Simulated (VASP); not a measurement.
# Si15C15O (a cell with a defect) in VASP: a series of runs

The runs below take Si15C15O (a cell with a defect) through electric field gradients, with HSE06.

All numbers are computed with VASP 6.6.1; they aren't measurements. Logs are shortened: lines on timing, memory, paths and dates and some standing lists are left out, and cuts for length are marked.

### Step 1. The cell of the first run

The cell holds a defect, 31 atoms: a = 7.586 Å, b = 7.586 Å, c = 7.586 Å, α = 109.47°, β = 109.47°, γ = 109.47°.

### Step 2. Electric field gradients, HSE06, collinear spin

POSCAR reads:

```
Si15C15O
1.0
   -4.3797049987      4.3797049987     -4.3797049987
    4.3797049987      4.3797049987      4.3797049987
    4.3797049987     -4.3797049987     -4.3797049987
Si O C
15 1 15
Direct
   -0.0029849978     -0.0020272728      0.7419869479
    0.0033751079      0.2532112368      0.4994898007
    0.0079434144      0.5026924212      0.2510218538
   -0.0009906753      0.7443970447     -0.0022210923
    0.2523537050      0.0040698456      0.4995789129
    0.2514010369      0.5020132332      0.0093990155
    0.2504851485      0.7508885922      0.7499251972
    0.5016868941      0.0082729672      0.2511127275
    0.5009530457      0.2523462606      0.0090400385
    0.5001677845      0.5010524888      0.7512044673
    0.4937516114      0.7462199390      0.4933361058
    0.7434698755     -0.0001985664     -0.0023966788
    0.7500050340      0.2513313830      0.7498724356
    0.7458935322      0.4951896488      0.4938745933
    0.7505558300      0.7514029020      0.2502543956
   -0.0397096022     -0.0387490743     -0.0406290777
   -0.0005651844      0.2497804186      0.7541989394
    0.0042384423      0.5047848686      0.5027425937
   -0.0016305596      0.7560142139      0.2478574533
    0.2488538998      0.0002719473      0.7542761941
    0.2522595802      0.2528667836      0.5287235524
    0.2499008310      0.5221910294      0.2518819943
    0.2489813186      0.7552838175     -0.0017042105
    0.5039644782      0.0050079088      0.5028508189
    0.5219793675      0.2507686682      0.2521360413
    0.5025616261      0.5035097406      0.0046018989
    0.5018529611      0.7525580035      0.7509991620
    0.7551921532     -0.0007122145      0.2478296879
    0.7543359645      0.2499358366     -0.0016000638
    0.7517767750      0.5028443291      0.7511003984
    0.7504011166      0.7513002457      0.5002046595
```

INCAR.step1 reads:

```
SYSTEM = Si15C15O
PREC     = Accurate       ! precision mode
ENCUT    = 520            ! plane-wave cutoff, eV
ISMEAR   = -1             ! smearing method
SIGMA    = 0.01           ! smearing width, eV
LREAL    = .False.        ! projectors in reciprocal space
LASPH    = .True.         ! aspherical terms in the spheres
NELM     = 200            ! most SCF steps
ALGO     = Normal         ! electronic algorithm
ISIF     = 2              ! what is computed and relaxed
LWAVE    = .True.         ! write WAVECAR
LCHARG   = .False.        ! write CHGCAR
ISPIN    = 2              ! spin polarisation
MAGMOM   = 0 0 0 0 0 0 0 0 0 0 0 0 0 0 0 0 0.03 0 0 0.03 0.4 0.05 0.01 0 0.06 0.03 0 0 0.01 0 0 ! initial moments
LORBIT   = 11             ! projections on sites
NUPDOWN  = 1.0            ! fixed moment
GGA      = PE             ! functional
EDIFF    = 1E-5           ! SCF threshold, eV
NELECT   = 127.0        
NBANDS   = 88             ! bands
GGA_COMPAT= .False.
```

INCAR.step2 reads:

```
SYSTEM = Si15C15O
PREC     = Accurate       ! precision mode
ENCUT    = 520            ! plane-wave cutoff, eV
EDIFF    = 1E-8           ! SCF threshold, eV
ISMEAR   = -1             ! smearing method
SIGMA    = 0.01           ! smearing width, eV
LREAL    = .False.        ! projectors in reciprocal space
LASPH    = .True.         ! aspherical terms in the spheres
NELM     = 200            ! most SCF steps
ALGO     = Normal         ! electronic algorithm
ISIF     = 2              ! what is computed and relaxed
LWAVE    = .False.        ! write WAVECAR
LCHARG   = .False.        ! write CHGCAR
ISPIN    = 2              ! spin polarisation
MAGMOM   = 0 0 0 0 0 0 0 0 0 0 0 0 0 0 0 0 0.03 0 0 0.03 0.4 0.05 0.01 0 0.06 0.03 0 0 0.01 0 0 ! initial moments
LORBIT   = 11             ! projections on sites
NUPDOWN  = 1.0            ! fixed moment
GGA      = PE             ! functional
LHFCALC  = .True.         ! exact exchange
HFSCREEN = 0.2079         ! screening, 1/A
PRECFOCK = Fast         
LEFG     = .True.       
ISTART   = 1            
NELECT   = 127.0        
NBANDS   = 88             ! bands
GGA_COMPAT= .False.
```

KPOINTS reads:

```
Automatic mesh
0
Gamma
  1 1 1
  0.25 0.25 0.25
```

Potentials or basis: VASP PAW PBE potentials, release 64 (Si, O, C).

Command:

```console
$ cat potpaw_PBE.64/Si/POTCAR potpaw_PBE.64/O/POTCAR potpaw_PBE.64/C/POTCAR > POTCAR
$ cp INCAR.step1 INCAR
$ mpirun -np 1 vasp_std > vasp.out
$ cp INCAR.step2 INCAR
$ mpirun -np 1 vasp_std > vasp.out
```

OUTCAR:

```text
SYSTEM = Si15C15O
   PREC = Accurate
   ENCUT = 520
   EDIFF = 1E-8
   ISMEAR = -1
   LREAL = .False.
   LASPH = .True.
   NELM = 200
   ISIF = 2
   ISPIN = 2
   LORBIT = 11
   NUPDOWN = 1.0
   GGA = PE
   LHFCALC = .True.
   HFSCREEN = 0.2079
   PRECFOCK = Fast
   ISTART = 1
   NELECT = 127.0

 ion  position               nearest neighbor table
   1  0.997  0.998  0.742-  16 1.85  31 1.86  17 1.87  20 1.88  15 3.05   2 3.08   5 3.08  13 3.10
                             7 3.10  14 3.11  11 3.12   9 3.12   6 3.12
   2  0.003  0.253  0.499-  21 1.83  18 1.90  28 1.91  17 1.95  10 3.08   7 3.08   1 3.08   3 3.08
                             5 3.09  14 3.09   8 3.11  15 3.11  12 3.11  13 3.12
   3  0.008  0.503  0.251-  22 1.79  18 1.91  29 1.92  19 1.95   6 3.00  11 3.01   4 3.07   2 3.08
                             7 3.09  13 3.10   5 3.11  12 3.12  14 3.13  15 3.13   9 3.14
   4  0.999  0.744  0.998-  30 1.86  16 1.86  23 1.87  19 1.87  13 3.05   6 3.07   3 3.07  10 3.09
                             7 3.09  15 3.10   5 3.11   8 3.11  14 3.12
   5  0.252  0.004  0.500-  21 1.83  24 1.90  19 1.91  20 1.95  10 3.08  13 3.08   1 3.08   8 3.08
                             2 3.09  11 3.09   3 3.11  15 3.11   4 3.11   7 3.12
   6  0.251  0.502  0.009-  22 1.80  26 1.91  17 1.92  23 1.96  11 3.00   3 3.00   4 3.07   9 3.09
                            15 3.09  13 3.11   1 3.12   8 3.14  10 3.14
   7  0.250  0.751  0.750-  18 1.87  23 1.88  20 1.89  27 1.90  12 3.05   2 3.08   3 3.09   4 3.09
                            10 3.09  11 3.10   1 3.10   8 3.10   9 3.11   5 3.12  14 3.13
   8  0.502  0.008  0.251-  25 1.79  24 1.91  23 1.92  28 1.95   9 3.01  14 3.02  12 3.07   5 3.08
                            13 3.09   7 3.10   2 3.11   4 3.11  11 3.12  15 3.13   6 3.14
   9  0.501  0.252  0.009-  25 1.80  26 1.91  20 1.92  29 1.96  14 3.00   8 3.01  12 3.07  15 3.09
                             6 3.09   7 3.11   1 3.12  10 3.14   3 3.14  13 3.15
  10  0.500  0.501  0.751-  21 1.83  27 1.90  30 1.90  26 1.91   2 3.08   5 3.08  12 3.09   4 3.09
                            15 3.09   7 3.09  13 3.09  11 3.12  14 3.12   9 3.14   6 3.14
  11  0.494  0.746  0.493-  22 1.80  24 1.91  31 1.92  27 1.92   6 3.00   3 3.01   5 3.09   7 3.10
                            15 3.10  10 3.12  14 3.12   1 3.12  12 3.12   8 3.12  13 3.13
  12  0.743  1.000  0.998-  16 1.86  27 1.86  29 1.87  28 1.87   7 3.05   9 3.07   8 3.07  10 3.09
                            13 3.09  15 3.10   2 3.11   3 3.12  11 3.12
  13  0.750  0.251  0.750-  24 1.87  29 1.88  17 1.89  30 1.90   4 3.05   5 3.08   8 3.09  12 3.09
                            10 3.09  14 3.10   1 3.10   3 3.10   6 3.11   2 3.12  11 3.13   9 3.15
  14  0.746  0.495  0.494-  25 1.80  18 1.91  31 1.92  30 1.92   9 3.00   8 3.02   2 3.09  15 3.10
                            13 3.10   1 3.11  10 3.12  11 3.12   4 3.12   7 3.13   3 3.13
  15  0.751  0.751  0.250-  19 1.87  26 1.88  28 1.88  31 1.90   1 3.05  10 3.09   9 3.09   6 3.09
                            14 3.10  11 3.10   4 3.10  12 3.10   5 3.11   2 3.11   8 3.13   3 3.13
  16  0.960  0.961  0.959-   1 1.85  12 1.86   4 1.86
  17  0.999  0.250  0.754-   1 1.87  13 1.89   6 1.92   2 1.95
  18  0.004  0.505  0.503-   7 1.87   2 1.90   3 1.91  14 1.91
  19  0.998  0.756  0.248-   4 1.87  15 1.87   5 1.91   3 1.95
  20  0.249  0.000  0.754-   1 1.88   7 1.89   9 1.92   5 1.95
  21  0.252  0.253  0.529-   5 1.83  10 1.83   2 1.83
  22  0.250  0.522  0.252-   3 1.79   6 1.80  11 1.80
  23  0.249  0.755  0.998-   4 1.87   7 1.88   8 1.92   6 1.96
  24  0.504  0.005  0.503-  13 1.87   5 1.90   8 1.91  11 1.91
  25  0.522  0.251  0.252-   8 1.79  14 1.80   9 1.80
  26  0.503  0.504  0.005-  15 1.88  10 1.91   9 1.91   6 1.91
  27  0.502  0.753  0.751-  12 1.86   7 1.90  10 1.90  11 1.92
  28  0.755  0.999  0.248-  12 1.87  15 1.88   2 1.91   8 1.95
  29  0.754  0.250  0.998-  12 1.87  13 1.88   3 1.92   9 1.96
  30  0.752  0.503  0.751-   4 1.86  13 1.90  10 1.90  14 1.92
  31  0.750  0.751  0.500-   1 1.86  15 1.90  14 1.92  11 1.92

  LATTYP: Found a body centered cubic cell.
 ALAT       =     8.7594099974

  Lattice vectors:

 A1 = (  -4.3797049987,   4.3797049987,  -4.3797049987)
 A2 = (   4.3797049987,   4.3797049987,   4.3797049987)
 A3 = (   4.3797049987,  -4.3797049987,  -4.3797049987)

Analysis of symmetry for initial positions (statically):
=====================================================================
 Subroutine PRICEL returns:
 Original cell was already a primitive cell.

[... 392 lines left out ...]
 [bands above 75 left out]

------------------------ aborting loop because EDIFF is reached ----------------------------------------

  FORCE on cell =-STRESS in cart. coord.  units (eV):
  Direction    XX          YY          ZZ          XY          YZ          ZX
  --------------------------------------------------------------------------------------
  -------------------------------------------------------------------------------------
  Total        2.0574933     -1.1450438      2.2447412      3.2435074     -3.1626711      0.4487675
  in kB        9.8096710     -5.4593145     10.7024276     15.4643226    -15.0789135      2.1396236
  external PRESSURE =       5.0175947 kB  Pullay stress =       0.0000000 kB

 VOLUME and BASIS-vectors are now :
 -----------------------------------------------------------------------------
  energy-cutoff  :      520.00
  volume of cell :      336.04
      direct lattice vectors                 reciprocal lattice vectors
    -4.379704999  4.379704999 -4.379704999     0.000000000  0.114162940 -0.114162940
     4.379704999  4.379704999  4.379704999     0.114162940  0.114162940  0.000000000
     4.379704999 -4.379704999 -4.379704999     0.114162940  0.000000000 -0.114162940

 POSITION                                       TOTAL-FORCE (eV/Angst)
 -----------------------------------------------------------------------------------
      3.25388      5.48777     -3.24549         0.064628     -0.121088     -0.068277
      3.28183     -1.06385     -1.09341         0.184042     -0.166922      0.227173
      3.26626      1.13703      1.06745        -0.093399      0.082795     -0.076558
      3.25485      3.26563     -5.48510         0.023654      0.063866      0.085615
      1.10060     -1.06495     -3.27542        -0.227133     -0.163948     -0.183851
      1.13877      3.25857      1.05644         0.152116     -0.056626     -0.060427
[... 23 lines left out ...]
      2.19935      2.20527     -4.37985         0.032069     -0.020657      0.000712
      2.19469      4.38626     -2.18681         0.026413      0.043167     -0.021364
 -----------------------------------------------------------------------------------
    total drift:                                0.000170      0.000193     -0.000154

  FREE ENERGIE OF THE ION-ELECTRON SYSTEM (eV)
  ---------------------------------------------------
  free  energy   TOTEN  =      -256.6099738620 eV

  energy  without entropy=     -256.6099738620  energy(sigma->0) =     -256.60997386

 Electric field gradients (V/A^2)
---------------------------------------------------------------------
 ion       V_xx      V_yy      V_zz      V_xy      V_xz      V_yz
---------------------------------------------------------------------
   1      -0.197     0.402    -0.205   -46.578   -42.894    46.433
   2       4.431     5.218    -9.649    -3.946   -17.823    12.346
   3       6.102   -11.913     5.811    26.285    -8.737    23.011
   4      -1.132    -1.150     2.282    45.491    45.451    47.326
   5      -9.641     5.158     4.483   -12.484   -17.890     3.791
   6     -11.584     5.433     6.151    25.862    20.680    -9.356
[... 23 lines left out ...]
  30       0.126    -0.160     0.034     0.250     1.060    -0.515
  31      -0.180     0.303    -0.123    -0.220    -1.226     0.219
---------------------------------------------------------------------

 Electric field gradients after diagonalization (V/A^2)
 (convention: |V_zz| > |V_xx| > |V_yy|)
----------------------------------------------------------------------
 ion       V_xx      V_yy      V_zz     asymmetry (V_yy - V_xx)/ V_zz
----------------------------------------------------------------------
   1     -47.539   -43.093    90.632       0.049
   2      22.944     1.208   -24.152       0.900
   3      28.010    14.539   -42.549       0.317
   4     -47.307   -44.907    92.213       0.026
   5      22.975     1.326   -24.301       0.891
   6      26.015    14.872   -40.886       0.273
[... 23 lines left out ...]
  30       1.167     0.088    -1.255       0.860
  31       1.184     0.194    -1.378       0.719
----------------------------------------------------------------------

           NMR quadrupolar parameters

 Cq : quadrupolar parameter    Cq=e*Q*V_zz/h
 eta: asymmetry parameters     (V_yy - V_xx)/ V_zz
 Q  : nuclear electric quadrupole moment in mb (millibarn)
----------------------------------------------------------------------
 ion       Cq(MHz)       eta       Q (mb)
----------------------------------------------------------------------
   1       0.219       0.049       1.000
   2      -0.058       0.900       1.000
   3      -0.103       0.317       1.000
   4       0.223       0.026       1.000
   5      -0.059       0.891       1.000
   6      -0.099       0.273       1.000
[... 23 lines left out ...]
  30      -0.003       0.860       1.000
  31      -0.003       0.719       1.000
----------------------------------------------------------------------

 total charge

# of ion       s       p       d       tot
------------------------------------------
    1        0.717   0.929   0.000   1.647
    2        0.716   0.985   0.000   1.701
    3        0.713   0.983   0.000   1.696
    4        0.718   0.931   0.000   1.649
    5        0.716   0.986   0.000   1.702
    6        0.714   0.978   0.000   1.692
[... 23 lines left out ...]
   30        0.834   1.717   0.000   2.551
   31        0.833   1.715   0.000   2.548
--------------------------------------------------
tot         24.861  43.814   0.000  68.676

 magnetization (x)

# of ion       s       p       d       tot
------------------------------------------
    1       -0.000   0.001   0.000   0.000
    2       -0.003  -0.008   0.000  -0.011
    3       -0.000  -0.001   0.000  -0.002
    4       -0.000  -0.000   0.000  -0.001
    5       -0.003  -0.008   0.000  -0.011
    6       -0.000  -0.000   0.000  -0.001
[... 23 lines left out ...]
   30       -0.000   0.001   0.000   0.001
   31        0.000   0.002   0.000   0.002
--------------------------------------------------
tot          0.033   0.489   0.000   0.523
```

Run time: 30 min. Hardware: 1 thread of Oxide Virtual Turin-like, shared host; peak memory 0.7 GiB.

What came out:

| Quantity | Value |
| --- | --- |
| Free energy | -256.6100 eV |
| Largest force | 0.337 eV/Å |
| Net moment | 1.00 μB per cell |
| Site moments | Si +0.00, -0.01, -0.00 (each value once); O +0.00; C +0.03, +0.00, +0.34, +0.05, +0.01, +0.06, +0.02 (each value once) μB |
| Largest electric field gradient by atom | Si +90.6, -24.2, -42.5, +92.2, -24.3, -40.9, -10.7, -41.9, -40.0, -20.7, -38.2, +92.0, -10.8, -37.4, -7.3; O -120.9; C +7.5, +5.2, -7.7, +7.6, +32.8, -10.7, +6.5, -10.0, -2.7, -1.2, -1.3, -1.4 (each value once) V/Å² |
| Valence electrons inside the program's atomic spheres | Si 1.65, 1.70, 1.69, 1.72, 1.71, 1.73 (each value once); O 5.14; C 2.53, 2.54, 2.51, 2.57, 2.56, 2.55 (each value once) |

Forces on the atoms (eV/Å):
```
Si   0.065 -0.121 -0.068
Si   0.184 -0.167  0.227
Si  -0.093  0.083 -0.077
Si   0.024  0.064  0.086
Si  -0.227 -0.164 -0.184
Si   0.152 -0.057 -0.060
Si   0.004 -0.020 -0.001
Si   0.104  0.153  0.123
Si   0.089 -0.086 -0.216
Si   0.161  0.218 -0.166
Si  -0.070 -0.056  0.117
Si  -0.071  0.060 -0.022
Si   0.007 -0.021 -0.013
Si  -0.174 -0.090  0.097
Si   0.001  0.014  0.003
O   -0.140 -0.141  0.137
C   -0.095  0.076 -0.003
C    0.018  0.045 -0.071
C    0.071  0.028  0.043
C   -0.001  0.073  0.104
C    0.119 -0.094 -0.098
C    0.076  0.043  0.064
C   -0.041  0.022  0.033
C    0.057  0.021 -0.010
C   -0.059  0.040 -0.055
C   -0.090  0.013  0.095
C   -0.009 -0.019 -0.027
C   -0.061  0.013 -0.084
C   -0.058  0.047  0.045
C    0.032 -0.021  0.001
C    0.026  0.043 -0.021
```

Electric field gradients, principal values (V/Å²):
| atom | least | middle | greatest (by size) |
| --- | --- | --- | --- |
| 1 Si | -43.093 | -47.539 | 90.632 |
| 2 Si | 1.208 | 22.944 | -24.152 |
| 3 Si | 14.539 | 28.010 | -42.549 |
| 4 Si | -44.907 | -47.307 | 92.213 |
| 5 Si | 1.326 | 22.975 | -24.301 |
| 6 Si | 14.872 | 26.015 | -40.886 |
| 7 Si | 3.344 | 7.380 | -10.724 |
| 8 Si | 13.860 | 28.028 | -41.889 |
| 9 Si | 14.208 | 25.811 | -40.019 |
| 10 Si | 9.346 | 11.365 | -20.711 |
| 11 Si | 15.304 | 22.899 | -38.202 |
| 12 Si | -44.784 | -47.166 | 91.950 |
| 13 Si | 3.420 | 7.342 | -10.762 |
| 14 Si | 15.073 | 22.371 | -37.444 |
| 15 Si | 1.398 | 5.939 | -7.337 |
| 16 O | 58.865 | 62.041 | -120.906 |
| 17 C | -1.400 | -6.145 | 7.545 |
| 18 C | -1.011 | -4.159 | 5.171 |
| 19 C | 0.593 | 7.071 | -7.664 |
| 20 C | -1.444 | -6.122 | 7.567 |
| 21 C | -15.959 | -16.813 | 32.772 |
| 22 C | 4.527 | 6.209 | -10.736 |
| 23 C | -1.916 | -4.628 | 6.544 |
| 24 C | -1.060 | -4.182 | 5.242 |
| 25 C | 4.065 | 5.949 | -10.014 |
| 26 C | 1.023 | 1.657 | -2.680 |
| 27 C | 0.063 | 1.175 | -1.238 |
| 28 C | 0.609 | 7.096 | -7.705 |
| 29 C | -1.900 | -4.597 | 6.497 |
| 30 C | 0.088 | 1.167 | -1.255 |
| 31 C | 0.194 | 1.184 | -1.378 |

Caveat: the k points lie up to 1.01 Å⁻¹ apart, too coarse for converged energies, forces and pressures; the cell carries a net charge on a neutralising background, which shifts energy and pressure; the cell is charged against a uniform background, so pressure and absolute levels hang on convention; without QUAD_EFG the Cq values of the log hold for a quadrupole moment of 1 mb, not for the nuclei; the PAW data sets were made with another functional, which shifts forces and pressure a little; the total moment is fixed, so each spin has its own Fermi level and the state may be an excited one.

(Part 1 of 2 ends here.)
